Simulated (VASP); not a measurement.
# GW-BSE spectrum of In2O3

Aim: the optical spectrum of In2O3 with the electron-hole interaction. The cell has space group R-3c. The start is a cell from a database of measured crystal structures.

Calculated with VASP 6.6.1; LDA; plane waves and PAW (In_d_GW, O_GW), in the first sound run; inputs show where later runs differ.

**What experiment says.**

“Fabrication and performance enhancement of an In2O3/BiVO4 heterojunction for N-butanol gas sensing applications” (2024, pmc:11650617) reports for In2O3, rhombohedral (corundum-type), from the matched diffraction card and hexagonal indexing, by UV-visible absorption, Tauc-type extrapolation (hydrothermally grown microspheres, annealed at 400 C): band gap (optical gap from linear extrapolation of the absorption edge) 3.08 eV [Tauc-type extrapolation of powder absorption edge; transition type (direct or indirect) …].

This is a report of a sequence of runs, with most program output left out.

## 1. The structure

Symmetry: R-3c, No. 167, trigonal system. The conventional cell has a = 5.487 Å, b = 5.487 Å, c = 14.510 Å, α = 90.00°, β = 90.00°, γ = 120.00°. Nearest to In lie 6 O at 2.12 to 2.26 Å. Nearest to O lie 4 In at 2.12 to 2.26 Å. Farther neighbours and most contacts between anions are not listed.

Structure file:

```cif
data_structure
_symmetry_space_group_name_H-M 'P 1'
_symmetry_Int_Tables_number 1
_cell_length_a 5.7818
_cell_length_b 5.7818
_cell_length_c 5.7818
_cell_angle_alpha 56.655
_cell_angle_beta 56.655
_cell_angle_gamma 56.655
_cell_volume 126.11
loop_
_atom_site_label
_atom_site_type_symbol
_atom_site_fract_x
_atom_site_fract_y
_atom_site_fract_z
_atom_site_occupancy
In1 In 0.35731 0.35731 0.35731 1
In2 In 0.14269 0.14269 0.14269 1
In3 In 0.64269 0.64269 0.64269 1
In4 In 0.85731 0.85731 0.85731 1
O5 O 0.54800 0.95200 0.25000 1
O6 O 0.25000 0.54800 0.95200 1
O7 O 0.95200 0.25000 0.54800 1
O8 O 0.45200 0.04800 0.75000 1
O9 O 0.75000 0.45200 0.04800 1
O10 O 0.04800 0.75000 0.45200 1
```

## 2. Ground state

The orbitals come from a self-consistent LDA run with a tight EDIFF and a narrow smearing. KPOINTS_OPT adds the bands along a path, which shows whether the mesh holds the band edges.

File INCAR:

```
SYSTEM = In2O3
PREC = Accurate
ENCUT = 440
EDIFF = 1E-08
NELM = 100
ISMEAR = 0
SIGMA = 0.01
LREAL = .FALSE.
ALGO = Normal
GGA = CA
NBANDS = 54
LORBIT = 11
LWAVE = .TRUE.
LCHARG = .FALSE.
KPAR = 8
```

File POSCAR:

```
In2O3
1.0
    2.7435000000      1.5839604635      4.8366666667
   -2.7435000000      1.5839604635      4.8366666667
    0.0000000000     -3.1679209270      4.8366666667
In O
4 6
Direct
    0.3573100000      0.3573100000      0.3573100000
    0.1426900000      0.1426900000      0.1426900000
    0.6426900000      0.6426900000      0.6426900000
    0.8573100000      0.8573100000      0.8573100000
    0.5480000000      0.9520000000      0.2500000000
    0.2500000000      0.5480000000      0.9520000000
    0.9520000000      0.2500000000      0.5480000000
    0.4520000000      0.0480000000      0.7500000000
    0.7500000000      0.4520000000      0.0480000000
    0.0480000000      0.7500000000      0.4520000000
```

File KPOINTS:

```
Automatic mesh
0
Gamma
4 4 4
0 0 0
```

File KPOINTS_OPT:

```
Line mode
8
Line-mode
Reciprocal
  0.00000000   0.00000000   0.00000000 GAMMA
  0.50000000   0.00000000   0.00000000 L

  0.50000000   0.00000000   0.00000000 L
  0.50000000   0.23816651  -0.23816651 B1

  0.76183349   0.50000000   0.23816651 B
  0.50000000   0.50000000   0.50000000 Z

  0.50000000   0.50000000   0.50000000 Z
  0.00000000   0.00000000   0.00000000 GAMMA

  0.00000000   0.00000000   0.00000000 GAMMA
  0.36908326   0.00000000  -0.36908326 X

  0.63091674   0.36908326   0.00000000 Q
  0.50000000   0.50000000   0.00000000 F

  0.50000000   0.50000000   0.00000000 F
  0.63091674   0.63091674   0.23816651 P1

  0.63091674   0.63091674   0.23816651 P1
  0.50000000   0.50000000   0.50000000 Z

  0.50000000   0.00000000   0.00000000 L
  0.76183349   0.36908326   0.36908326 P
```

The projector-augmented-wave data sets are In_d_GW and O_GW (LDA family, release 64).

Run with:

```bash
> mpirun -np 8 vasp_std
```

Run time: 80 s. Hardware: 8 MPI ranks of Intel Xeon 6975P-C (Granite Rapids), shared host; peak memory 2.5 GiB; 10 min of CPU time.

This step gave:

* free energy (TOTEN): -63.8502 eV
* Fermi energy: 3.661 eV
* pressure: -6.415 GPa
* least gap on mesh and path: 1.201 eV
* least direct gap on mesh and path: 1.251 eV

The highest empty bands on the path are converged less tightly, to about 0.1 eV. Electronic bands along the path, in eV, zero at the valence-band top; v1 is the highest filled band, c1 the lowest empty one:

```csv
point,v4,v3,v2,v1,c1,c2,c3,c4
Γ,-0.28,-0.28,-0.05,-0.05,1.20,5.41,6.10,7.17
0.43 of the way,-0.36,-0.31,-0.19,-0.02,2.48,5.87,5.89,6.72
L,-0.78,-0.78,-0.07,-0.07,4.87,4.87,5.74,5.74
0.57 of the way,-0.33,-0.33,-0.13,-0.13,5.07,5.07,5.81,5.81
B1,-0.36,-0.36,-0.16,-0.16,5.48,5.48,5.80,5.80
jump to B,-0.36,-0.36,-0.16,-0.16,5.48,5.48,5.80,5.80
0.57 of the way,-0.51,-0.51,-0.22,-0.22,4.73,4.73,6.77,6.77
Z,-0.20,-0.20,-0.20,-0.20,4.32,4.32,7.03,7.03
0.57 of the way,-0.21,-0.21,-0.07,-0.07,2.33,5.32,6.26,7.22
Γ,-0.28,-0.28,-0.05,-0.05,1.20,5.41,6.10,7.17
0.57 of the way,-0.53,-0.16,-0.15,0.00,3.61,5.58,5.96,6.31
X,-0.46,-0.27,-0.22,-0.07,5.19,5.41,5.64,6.09
jump to Q,-0.46,-0.27,-0.22,-0.07,5.19,5.41,5.64,6.09
0.43 of the way,-0.54,-0.31,-0.15,-0.05,5.13,5.41,6.11,6.24
F,-0.56,-0.36,-0.09,-0.04,5.10,5.41,6.35,6.44
0.43 of the way,-0.53,-0.36,-0.14,-0.06,5.16,5.45,6.13,6.49
P1,-0.40,-0.39,-0.32,-0.11,5.36,5.53,5.64,6.48
0.57 of the way,-0.50,-0.39,-0.27,-0.18,4.64,4.64,6.80,6.90
Z,-0.20,-0.20,-0.20,-0.20,4.32,4.32,7.03,7.03
jump to L,-0.78,-0.78,-0.07,-0.07,4.87,4.87,5.74,5.74
0.43 of the way,-0.67,-0.31,-0.20,-0.12,4.98,5.09,5.59,6.06
P,-0.40,-0.39,-0.32,-0.11,5.36,5.53,5.64,6.48
```

Of the projections kept (In, O), the largest for each band there; the rest of the weight can lie on other orbitals:

```csv
point,v4,v3,v2,v1,c1,c2,c3,c4
Γ,O 0.90,O 0.90,O 0.84,O 0.84,In 0.63,In 0.72,In 0.69,In 0.51
L,O 0.83,O 0.83,O 0.89,O 0.89,O 0.54,O 0.54,In 0.68,In 0.68
B1,O 0.87,O 0.87,O 0.87,O 0.87,In 0.55,In 0.55,In 0.50,In 0.50
B,O 0.87,O 0.87,O 0.87,O 0.87,In 0.55,In 0.55,In 0.50,In 0.50
Z,O 0.88,O 0.88,O 0.88,O 0.88,O 0.52,O 0.52,In 0.62,In 0.62
Γ,O 0.90,O 0.90,O 0.84,O 0.84,In 0.63,In 0.72,In 0.69,In 0.51
```

The cell has a gap of 1.20 eV on mesh and path and a pressure of -6.4 GPa, which holds the misfit of the given cell and coordinates with this functional, and any error of cutoff, mesh and data sets. Spin-orbit coupling is left out, which can shift or reorder these edges. Forces of up to 0.17 eV/Å remain in these settings.

## 3. Empty bands

The next step needs empty bands that the ground-state run didn't converge, so the Hamiltonian is diagonalised exactly for NBANDS bands, in a single step. LOPTICS writes the k-derivatives of the orbitals (WAVEDER), which give the long-wavelength limit of the screening.

File INCAR:

```
SYSTEM = In2O3
PREC = Accurate
ENCUT = 440
ISMEAR = 0
SIGMA = 0.01
LREAL = .FALSE.
GGA = CA
NBANDS = 288
ALGO = Exact
NELM = 1
LWAVE = .TRUE.
LCHARG = .FALSE.
LOPTICS = .TRUE.
NEDOS = 1000
CSHIFT = 0.1
```

POSCAR is that of step 2.

KPOINTS is that of step 2.

Run with:

```bash
> mpirun -np 8 vasp_std
```

Elapsed: 45 s, on 8 MPI ranks; peak memory 3.5 GiB.

The gap is read on the k-mesh alone, so it is an upper bound where the band edges lie off the mesh.

This step gave:

```
gap on the k-mesh              : 1.208 eV
least direct gap on the k-mesh : 1.251 eV
```

WAVECAR now holds 288 bands for 88 electrons. Its independent-particle dielectric tensor has xx, yy, zz = 5.5, 5.5, 5.4 on this mesh, which isn't tested for convergence in mesh or bands and lacks local fields.

## 4. G0W0

This step: G0W0 on LDA; plane waves and PAW (In_d_GW, O_GW) (VASP 6.6.1).

G0W0 keeps orbitals and screening fixed and shifts each of the lowest NBANDSGW levels once. LWAVE keeps the quasiparticle levels in WAVECAR, and the W files hold the screened interaction for the next step.

File INCAR:

```
SYSTEM = In2O3
PREC = Accurate
ENCUT = 440
ISMEAR = 0
SIGMA = 0.01
LREAL = .FALSE.
GGA = CA
NBANDS = 288
ALGO = EVGW0
NELMGW = 1
ENCUTGW = 100
NOMEGA = 48
PRECFOCK = Fast
NBANDSGW = 56
LWAVE = .TRUE.
LCHARG = .FALSE.
```

POSCAR is that of step 3.

KPOINTS is that of step 3.

Run with:

```bash
> mpirun -np 8 vasp_std
```

Elapsed: 14 min, on 8 MPI ranks; peak memory 3.4 GiB; 1.8 h of CPU time.

This step gave:

```
quasiparticle gap on the mesh                 : 2.306 eV
smallest direct quasiparticle gap on the mesh : 2.342 eV
gap of the starting orbitals on the mesh      : 1.208 eV
```

GW takes the gap from 1.208 to 2.306 eV. Spin-orbit coupling is left out. The value holds for 288 bands, ENCUTGW = 100 eV and this mesh, and isn't shown to be converged in them.

## 5. BSE, Tamm-Dancoff

This step: BSE on G0W0 on LDA; plane waves and PAW (In_d_GW, O_GW) (VASP 6.6.1).

The Bethe-Salpeter equation adds the screened attraction of electron and hole to the quasiparticle pairs; ANTIRES = 0 leaves out the coupling to antiresonant pairs.

File INCAR:

```
SYSTEM = In2O3
PREC = Accurate
ENCUT = 440
ISMEAR = 0
SIGMA = 0.01
LREAL = .FALSE.
GGA = CA
NBANDS = 288
ALGO = BSE
NBANDSO = 4
NBANDSV = 4
OMEGAMAX = 25
NEDOS = 1000
CSHIFT = 0.1
PRECFOCK = Fast
LWAVE = .FALSE.
LCHARG = .FALSE.
ENCUTGW = 100
ANTIRES = 0
```

POSCAR is that of step 4.

KPOINTS is that of step 4.

Run with:

```bash
> mpirun -np 8 vasp_std
```

The job ended after 8.4 s (8 MPI ranks; peak memory 3.2 GiB; 61 s of CPU time).

Numbers from this step:

```
lowest excitation                     : 1.944 eV
direct gap less the lowest excitation : 0.3981 eV
```

The imaginary dielectric function has structure finer than the step of the table below, so its rows give means over 0.5 eV, whole bins alone (the curve runs from 0 to 25 eV). Peaks (eV: height): xx 2.18: 1.43, 4.50: 1.84, 5.18: 1.83, 5.56: 2.06, 6.01: 1.92, 6.43: 1.70, 7.18: 2.18; zz 3.68: 2.12, 5.38: 1.98, 5.81: 3.20, 6.06: 4.02, 6.88: 3.03.

From 4 filled and 4 empty bands alone, without any pair above OMEGAMAX = 25 eV, so strength is missing wherever others contribute; lines are broadened by CSHIFT, which also makes the tail under the first line. Table of imaginary dielectric function by photon energy; means over each step:

```csv
photon energy (eV),xx,zz
0.5,0.00583,0.00264
1.0,0.0149,0.00570
1.5,0.0432,0.00980
2.0,0.558,0.0164
2.5,0.263,0.0299
3.0,0.0884,0.0778
3.5,0.590,0.903
4.0,0.944,0.785
4.5,1.07,0.215
5.0,0.882,0.724
5.5,1.77,1.61
6.0,1.65,2.81
6.5,1.40,1.34
7.0,1.89,2.12
7.5,1.39,0.930
8.0,0.443,0.499
8.5,0.194,0.312
9.0,0.108,0.0625
9.5,0.0375,0.0267
10.0,0.0178,0.0170
10.5,0.0124,0.0121
11.0,0.00926,0.00916
11.5,0.00724,0.00717
12.0,0.00582,0.00581
12.5,0.00478,0.00476
13.0,0.00399,0.00398
13.5,0.00340,0.00338
14.0,0.00289,0.00289
14.5,0.00252,0.00250
15.0,0.00219,0.00218
15.5,0.00192,0.00192
16.0,0.00172,0.00170
16.5,0.00153,0.00152
17.0,0.00137,0.00135
17.5,0.00123,0.00122
18.0,0.00111,0.00110
18.5,0.00100,0.00100
19.0,9.0e-4,9.0e-4
19.5,8.3e-4,8.3e-4
20.0,7.8e-4,7.6e-4
20.5,7.0e-4,7.0e-4
21.0,6.4e-4,6.3e-4
21.5,6.0e-4,6.0e-4
22.0,5.5e-4,5.4e-4
22.5,5.0e-4,5.0e-4
23.0,5.0e-4,5.0e-4
23.5,4.3e-4,4.1e-4
24.0,4.0e-4,4.0e-4
24.5,4.0e-4,4.0e-4
```

Some of the lowest 40 states alone, with states under 2.5 meV apart joined, scaled to the strongest line shown. Lines of the exciton spectrum (strongest = 100):

```csv
position (eV),lines merged,oscillator strength
1.944,2,0.0
2.183,2,100
3.514,2,0.0
3.521,2,1.0
3.664,3,73
3.683,2,24
3.691,2,0.0
3.701,3,61
3.852,2,40
3.860,3,0.0
3.871,1,0.0
3.996,2,0.0
4.020,1,26
4.055,2,38
4.097,1,0.0
```

The lowest excitation lies at 1.944 eV, -398 meV against the direct gap of these orbitals. It is dark; the first state with over 2 % of the strongest strength among the lowest 40 lies at 2.183 eV. No second mesh in this session tests these energies, peaks and heights.

## 6. Without the electron-hole attraction

This step: BSE on G0W0 on LDA, without the electron-hole attraction; plane waves and PAW (In_d_GW, O_GW) (VASP 6.6.1).

LADDER = .FALSE. removes the attraction and keeps the local fields, which shows what the attraction does.

Edit INCAR of step 5 so:

```diff
@@ -19 +19,2 @@
 ANTIRES = 0
+LADDER = .FALSE.
```

POSCAR is that of step 5.

KPOINTS is that of step 5.

Run with:

```bash
> mpirun -np 8 vasp_std
```

Elapsed: 5 s, on 8 MPI ranks; peak memory 2.5 GiB; 34 s of CPU time.

This step gave:

```yaml
lowest_excitation: 2.345 eV
```

The imaginary dielectric function has structure finer than the step of the table below, so its rows give means over 1 eV, whole bins alone (the curve runs from 0 to 25 eV). Peaks (eV: height): xx 2.6: 1.15, 4.1: 0.967, 4.9: 1.53, 6.0: 1.76, 6.4: 2.20, 7.7: 2.70, 7.9: 2.35; zz 4.1: 1.51, 5.8: 1.28, 6.6: 3.44, 7.5: 3.56, 8.0: 2.29.

From 4 filled and 4 empty bands alone, without any pair above OMEGAMAX = 25 eV, so strength is missing wherever others contribute; lines are broadened by CSHIFT, which also makes the tail under the first line. Imaginary dielectric function against photon energy; means over each step:

```csv
photon energy (eV),xx,zz
1,0.00839,0.00365
2,0.111,0.00958
3,0.289,0.0303
4,0.476,0.572
5,0.712,0.243
6,1.49,1.11
7,1.54,2.10
8,1.69,1.73
9,0.260,0.407
10,0.103,0.0361
11,0.0164,0.0150
12,0.00847,0.00854
13,0.00542,0.00553
14,0.00379,0.00386
15,0.00279,0.00285
16,0.00213,0.00216
17,0.00168,0.00170
18,0.00135,0.00136
19,0.00110,0.00111
20,9.1e-4,9.3e-4
21,7.6e-4,7.7e-4
22,6.5e-4,6.6e-4
23,5.6e-4,5.6e-4
24,5.0e-4,5.0e-4
```

The lowest excitation lies at 2.345 eV, +401 meV against the Tamm-Dancoff singlet. It is dark; the first state with over 2 % of the strongest strength among the lowest 40 lies at 2.582 eV. No second mesh in this session tests these energies, peaks and heights.

## 7. Independent quasiparticles

This step: BSE on G0W0 on LDA, independent quasiparticles; plane waves and PAW (In_d_GW, O_GW) (VASP 6.6.1).

With LADDER and LHARTREE off the pairs don't interact at all, so the lowest line must equal the direct gap.

Edit INCAR of step 6 so:

```diff
@@ -20 +20,2 @@
 LADDER = .FALSE.
+LHARTREE = .FALSE.
```

POSCAR is that of step 6.

KPOINTS is that of step 6.

Run with:

```bash
> mpirun -np 8 vasp_std
```

Run time: 3.2 s. Hardware: 8 MPI ranks; peak memory 2.5 GiB; 20 s of CPU time.

Numbers from this step:

| Item | Value |
| --- | --- |
| lowest excitation | 2.342 eV |

The imaginary dielectric function has structure finer than the step of the table below, so its rows give means over 0.5 eV, whole bins alone (the curve runs from 0 to 25 eV). Peaks (eV: height): xx 2.55: 1.19, 4.13: 1.03, 4.88: 1.67, 6.01: 1.78, 6.43: 2.19, 7.63: 2.64, 7.93: 2.43; zz 4.05: 1.58, 5.76: 1.36, 6.56: 3.74, 7.51: 3.40, 8.01: 2.05.

From 4 filled and 4 empty bands alone, without any pair above OMEGAMAX = 25 eV, so strength is missing wherever others contribute; lines are broadened by CSHIFT, which also makes the tail under the first line. The imaginary dielectric function by photon energy; means over each step:

```csv
photon energy (eV),xx,zz
0.5,0.00352,0.00175
1.0,0.00817,0.00372
1.5,0.0172,0.00613
2.0,0.0541,0.00958
2.5,0.590,0.0153
3.0,0.126,0.0279
3.5,0.0841,0.0803
4.0,0.606,0.802
4.5,0.733,0.556
5.0,0.897,0.148
5.5,0.848,0.604
6.0,1.51,1.08
6.5,1.72,2.24
7.0,1.45,1.40
7.5,2.23,2.71
8.0,1.75,1.58
8.5,0.469,0.702
9.0,0.180,0.410
9.5,0.0594,0.0700
10.0,0.0267,0.0320
10.5,0.0175,0.0202
11.0,0.0127,0.0142
11.5,0.00959,0.0106
12.0,0.00756,0.00820
12.5,0.00612,0.00656
13.0,0.00503,0.00536
13.5,0.00422,0.00444
14.0,0.00357,0.00377
14.5,0.00306,0.00321
15.0,0.00266,0.00279
15.5,0.00232,0.00242
16.0,0.00204,0.00212
16.5,0.00181,0.00187
17.0,0.00161,0.00167
17.5,0.00145,0.00149
18.0,0.00130,0.00134
18.5,0.00118,0.00121
19.0,0.00106,0.00109
19.5,9.8e-4,1.0e-3
20.0,9.0e-4,9.0e-4
20.5,8.0e-4,8.3e-4
21.0,7.4e-4,7.6e-4
21.5,7.0e-4,7.0e-4
22.0,6.1e-4,6.5e-4
22.5,6.0e-4,6.0e-4
23.0,5.4e-4,5.6e-4
23.5,5.0e-4,5.0e-4
24.0,5.0e-4,5.0e-4
24.5,4.1e-4,4.4e-4
```

The lowest excitation lies at 2.342 eV, +398 meV against the Tamm-Dancoff singlet. It is dark; the first state with over 2 % of the strongest strength among the lowest 40 lies at 2.579 eV. No second mesh in this session tests these energies, peaks and heights.

## 8. Summary

This step: BSE on G0W0 on LDA; plane waves and PAW (VASP 6.6.1).

No new run; the numbers come from the runs before.

Cost is wall time times ranks on a shared host, for this step alone, without the steps before it. Excitations by level:

```csv
level,first excitation (eV),cost (core minutes)
"BSE, Tamm-Dancoff",1.944,1.12
without the electron-hole attraction,2.345,0.67
independent quasiparticles,2.342,0.43
```

## 9. What came out

* BSE, Tamm-Dancoff: lowest vertical excitation 1.944 eV; direct gap 2.342 eV
* without the electron-hole attraction: lowest vertical excitation 2.345 eV; direct gap 2.342 eV
* independent quasiparticles: lowest vertical excitation 2.342 eV; direct gap 2.342 eV

**Reading.** The Bethe-Salpeter equation puts the lowest vertical singlet excitation at 1.944 eV, 0.40 eV below the direct gap of 2.342 eV; the states within 10 meV of it carry 0 % of the strength of the strongest such group among the lowest 40 states. The attraction moves the centre of weight of eps2 xx over the computed range by -0.73 eV against the run without the attraction. The spectra were run on one mesh, so the distance from the gap isn't shown to be converged; coarse meshes tend to overstate it. Bands, response cutoff and mesh of the GW step weren't tested in this session. Only vertical pairs enter; the least gap on the mesh is indirect, 2.306 eV, and its phonon-assisted absorption is absent. Only the bands set by NBANDSO and NBANDSV form pairs, and any pair above OMEGAMAX = 25 eV is dropped, so the spectrum is that of this window; the window can cut degenerate bands, and the ratio of directions in the curves is that of the window, not of the crystal. Spin-orbit coupling is left out; with In in the cell it can split or shift band edges, by an amount that depends on which atoms form them and isn't tested here. The given cell is kept, although it stands at -6.4 GPa at LDA and ENCUT = 440 eV, which holds the mismatch of the given cell with this functional and any basis-set error. The atoms weren't relaxed and carry forces of up to 0.17 eV/Å at LDA in the first static run, so the numbers belong to the given coordinates, and a relaxation would change them. Not tabulated here, as repeats of values shown or as unfit to read for their mesh, reference level or band range: eps2 curves (empty bands); eps1 curves and static values (BSE, empty bands, independent quasiparticles, without the electron-hole attraction); line lists of runs without attraction (independent quasiparticles, without the electron-hole attraction).

Computed beside measured:

| quantity | measured | LDA | G0W0 on LDA |
| --- | --- | --- | --- |
| band gap (least gap) (eV) | 3.08 | 1.20 (-1.88 eV) | 2.31 (-0.77 eV) |

Measured values from pmc:11650617 (2024).

How well it matches: For the band gap, of the levels listed nearest comes G0W0 on LDA (-0.77 eV) and farthest LDA (-1.88 eV). An optical gap can lie under the band gap by the exciton's binding. Spin-orbit coupling, left out here, can change the gap with such heavy elements. Zero-point and thermal motion shift the measured gap. No cell relaxation is part of this session.

[Lines on the potential files, build, host, timing and source positions are cut from VASP's logs without a mark.]

[Logs are printed without paths, hosts, clocks, repeated set-up lines and the standing remarks that a program may print on its own settings, such as how far it seeks lower states.]

[Hosts, paths, dates, database ids (printed as entryN), source tags and the programs' standing remarks are cut or masked in the printed files.]

[Pressures printed for these runs are not shown converged in the cutoff: they can be off by several GPa and have the wrong sign.]

[In band tables of VASP the shares of atoms and orbitals are scaled to a sum of 1 inside the atoms' spheres.]
